# Elastic moduli of polycrystalline tungsten

A metal's elastic moduli are curvatures of its binding energy, and these fall quickly as the atoms move apart. A small error in the computed lattice constant therefore returns enlarged in the moduli.

## What was measured

"Amorphous, ultra-nano- and nano-crystalline tungsten-based coatings grown by Pulsed Laser Deposition: mechanical characterization by Surface Brillouin Spectroscopy" (2017, arXiv:1710.07581) is mainly about films, but validates its method on bulk polycrystalline tungsten, the sample used here. Scattered light gives the velocities of surface waves. An isotropic model, with the density fixed at 19.25 g/cm³, turns them into Young's modulus E, shear modulus G, bulk modulus K and Poisson's ratio.

| quantity, as the paper describes it | measured | unit | conditions | method | source |
| --- | --- | --- | --- | --- | --- |
| Young's modulus: isotropic polycrystalline Young modulus E | 387 ± 17 | GPa | – | surface Brillouin spectroscopy | this paper |
| shear modulus: isotropic polycrystalline shear modulus G | 152.5 ± 4.5 | GPa | – | surface Brillouin spectroscopy | this paper |
| bulk modulus: isotropic polycrystalline bulk modulus K, bounded above by the literature value in the fit | 307 ± 16 | GPa | – | surface Brillouin spectroscopy | this paper |
| Poisson's ratio: isotropic polycrystalline Poisson ratio | 0.288 ± 0.001 | – | – | surface Brillouin spectroscopy | this paper |

The waves are mostly shear, so they fix G well and K poorly. The fit therefore assumes that neither K nor G/K exceeds its value in crystalline tungsten, and the errors describe the confidence region left after these cuts.

## Plan and run

VASP 6.6.1 treated the perfect body-centred cubic crystal with static nuclei and without spin-orbit coupling. An equation of state yields K alone, in CPU minutes. The elastic tensor also yields G and E, but takes over a CPU hour, with a denser mesh and strains that lower the symmetry. LDA was expected to bind too tightly and PBE too loosely, with PBEsol and r2SCAN in between; the D3 dispersion term should contract the PBE cell. The LDA and r2SCAN elastic runs and an AM05 relaxation did not finish in time, so E and G rest on two functionals.

The PBEsol tensor run first relaxes the cell, then strains it in small steps (`IBRION = 6`).

The input:

```
=== INCAR.step1 ===
ALGO = Fast
EDIFF = 1E-8
EDIFFG = -0.002
ENCUT = 600
GGA = PS
IBRION = 2
ISIF = 3
ISMEAR = 1
KPAR = 2
LASPH = T
LCHARG = F
LREAL = F
LWAVE = F
NELM = 80
NSW = 40
PREC = Accurate
SIGMA = 0.2
=== INCAR.step2 ===
ALGO = Fast
EDIFF = 1E-8
ENCUT = 600
GGA = PS
IBRION = 6
ISIF = 3
ISMEAR = 1
KPAR = 2
LASPH = T
LCHARG = F
LREAL = F
LWAVE = F
NELM = 80
NFREE = 2
NSW = 1
POTIM = 0.015
PREC = Accurate
SIGMA = 0.2
=== KPOINTS ===
k-points
0
Gamma
  30 30 30
=== POSCAR at the start ===
W
1.0
   -1.5776066429      1.5776066429      1.5776066429
    1.5776066429     -1.5776066429      1.5776066429
    1.5776066429      1.5776066429     -1.5776066429
  W
     1
Direct
     0.0000000000000000    0.0000000000000000    0.0000000000000000
=== PAW datasets ===
W_sv (PBE set)
[the cell comes from an earlier relaxation]
```

Launched with:

```
cp INCAR.step1 INCAR
mpirun -np 2 vasp_std > vasp.out
cp CONTCAR POSCAR
cp INCAR.step2 INCAR
mpirun -np 2 vasp_std > vasp.out
```

Printed output ([...] marks what is left out):

```
--- OSZICAR ---
[last line of the first step]
   5 F= -.13806163E+02 E0= -.13806524E+02  d E =-.189317E-04
--- OUTCAR ---
The static configuration has the point symmetry O_h .
 Subroutine INISYM returns: Found 48 space group operations
 Found    752 irreducible k-points:
   k-points           NKPTS =    752   k-points in BZ     NKDIM =    752   number of bands    NBANDS=     11
[...]
 TOTAL ELASTIC MODULI (kBar)
 Direction    XX          YY          ZZ          XY          YZ          ZX
 XX        5555.1764   2113.2978   2113.2978      0.0000      0.0000     -0.0000
 YY        2113.2978   5555.1764   2113.2978      0.0000      0.0000      0.0000
 ZZ        2113.2978   2113.2978   5555.1764      0.0000      0.0000     -0.0000
 XY           0.0000      0.0000      0.0000   1569.9866      0.0000      0.0000
 YZ           0.0000      0.0000      0.0000      0.0000   1569.9866      0.0000
 ZX          -0.0000      0.0000     -0.0000      0.0000      0.0000   1569.9866
[...]
```

Time: 45 min of wall time (86 min of CPU time) on 2 MPI ranks of Intel Xeon Platinum 8488C (Sapphire Rapids), shared host; peak memory 2.3 GiB.

The moduli stand under `TOTAL ELASTIC MODULI`, in kBar; a tenth of each is its value in GPa. C₄₄ is 157 GPa and half of C₁₁ − C₁₂ is 172 GPa. These two shear stiffnesses are close enough for the average over grain orientations to add almost no uncertainty.

## Comparison

The table sets all levels against the bulk sample.

| quantity | level | computed | measured | computed − measured | CPU time in min (processor) |
| --- | --- | --- | --- | --- | --- |
| Young's modulus (polycrystal) (GPa) | PBE | 394.4 | 387 ± 17 | +7.4 (+1.9 %) | 74 (Xeon 8488C) |
|  | PBEsol | 418.9 |  | +31.9 (+8.2 %) | 86 (Xeon 8488C) |
| shear modulus (polycrystal) (GPa) | PBE | 153.5 | 152.5 ± 4.5 | +1.0 (+0.6 %) | 74 (Xeon 8488C) |
|  | PBEsol | 162.9 |  | +10.4 (+6.8 %) | 86 (Xeon 8488C) |
| bulk modulus (GPa) | PBE, coarse k mesh, 300 eV (equation of state) | 314.5 | 307 ± 16 | +7.5 (+2.4 %) | 0.28 (Xeon 8488C) |
|  | LDA (equation of state) | 339.2 |  | +32.2 (+10.5 %) | 2.3 (EPYC 9R14) |
|  | PBE (equation of state) | 301.9 |  | −5.1 (−1.7 %) | 1.3 (Xeon 6975P) |
|  | PBE+D3(BJ) (equation of state) | 320.9 |  | +13.9 (+4.5 %) | 2.2 (Xeon 8488C) |
|  | PBE (elastic tensor) | 305.6 |  | −1.4 (−0.4 %) | 74 (Xeon 8488C) |
|  | PBEsol (equation of state) | 326.4 |  | +19.4 (+6.3 %) | 1.2 (Xeon 6975P) |
|  | PBEsol (elastic tensor) | 326.1 |  | +19.1 (+6.2 %) | 86 (Xeon 8488C) |
|  | r2SCAN (equation of state) | 311.5 |  | +4.5 (+1.5 %) | 5.4 (Xeon 6975P) |
| Poisson's ratio (polycrystal) | PBE | 0.285 | 0.288 ± 0.001 | −0.003 (−1.1 %) | 74 (Xeon 8488C) |
|  | PBEsol | 0.286 |  | −0.002 (−0.7 %) | 86 (Xeon 8488C) |

PBE falls within the stated errors for E, G and K. PBEsol is 6 to 8 % too stiff and outside them, though for K by only about 3 GPa. The upper ends of all three intervals, 404, 157 and 323 GPa, are in effect literature values, since the caps on K and G/K also bound G and E; anything stiffer falls outside by construction. For K, r2SCAN and PBE+D3(BJ) also lie inside, while LDA is clearly too high.

The coarse PBE run lies inside too, but its K is 12.6 GPa above that of the converged PBE equation of state. Its mesh, cutoff and dataset all differ, so its closeness is no merit. The two converged PBE routes give 301.9 and 305.6 GPa, close together despite different meshes and smearing.

Does this make PBE the better functional for tungsten? The evidence is weaker than the table suggests. Thermal and zero-point motion, absent from the runs, typically soften moduli by 1 to 5 %, as recalled. PBEsol would need a softening of almost 4 %, unlikely for so stiff and heavy a metal, to reach all the measured intervals; PBE would then sit at the lower edge of that for G.

The reference values matter as well. The paper finds its results in very good agreement with literature values of 404 GPa for E, 157 GPa for G and 323.8 GPa for K, which it cites from a 1962 study of polycrystalline tungsten. The first two lie between PBE and PBEsol; the third is close to PBEsol. Usual values, recalled, are about 410, 160 and 310 GPa, which put PBE low in E and G, by about 16 and 7 GPa, and PBEsol high by only about 9 and 3 GPa, while PBE stays the nearer in K. Part of PBE's success thus comes from a measurement whose central values are slightly low, as the caps tend to make them.

Defects are an unlikely explanation for PBEsol's excess in G of 10.4 GPa. The paper's nanocrystalline film, at only 18.2 g/cm³, still has a G of 148 GPa, just 4.5 GPa below the bulk sample. The argument is rough, however, since the film's density was fitted together with its moduli and under the same caps.

The order of the levels in K follows the lattice constant. It is 3.141 Å in LDA, 3.155 in PBEsol, 3.16 in PBE+D3(BJ), 3.17 in coarse PBE, 3.173 in r2SCAN, 3.185 in PBE and 3.198 in RPBE; the usual value, recalled, is about 3.165 Å. Wherever K was computed, it falls as the cell grows. From PBEsol to PBE the volume rises by 2.8 %, which the computed pressure derivatives, 4.4 and 4.7, would translate into a drop in K of roughly 12 %. The equations of state give about 8 %. At equal volume PBE would therefore be the stiffer of the two, and its oversized cell helps it to match the measured K.

Poisson's ratio misses by two to three stated errors, but that error is too small to judge by. The paper's own E and G imply about 0.27, its K and G about 0.29, and its literature value is 0.282.

This ratio is also what the choice of functional hardly touches. From PBE to PBEsol, K and G from the elastic tensor both rise by 6 to 7 %, and Poisson's ratio moves by only 0.001: the more tightly bound crystal resists compression and shear more strongly in nearly equal measure.
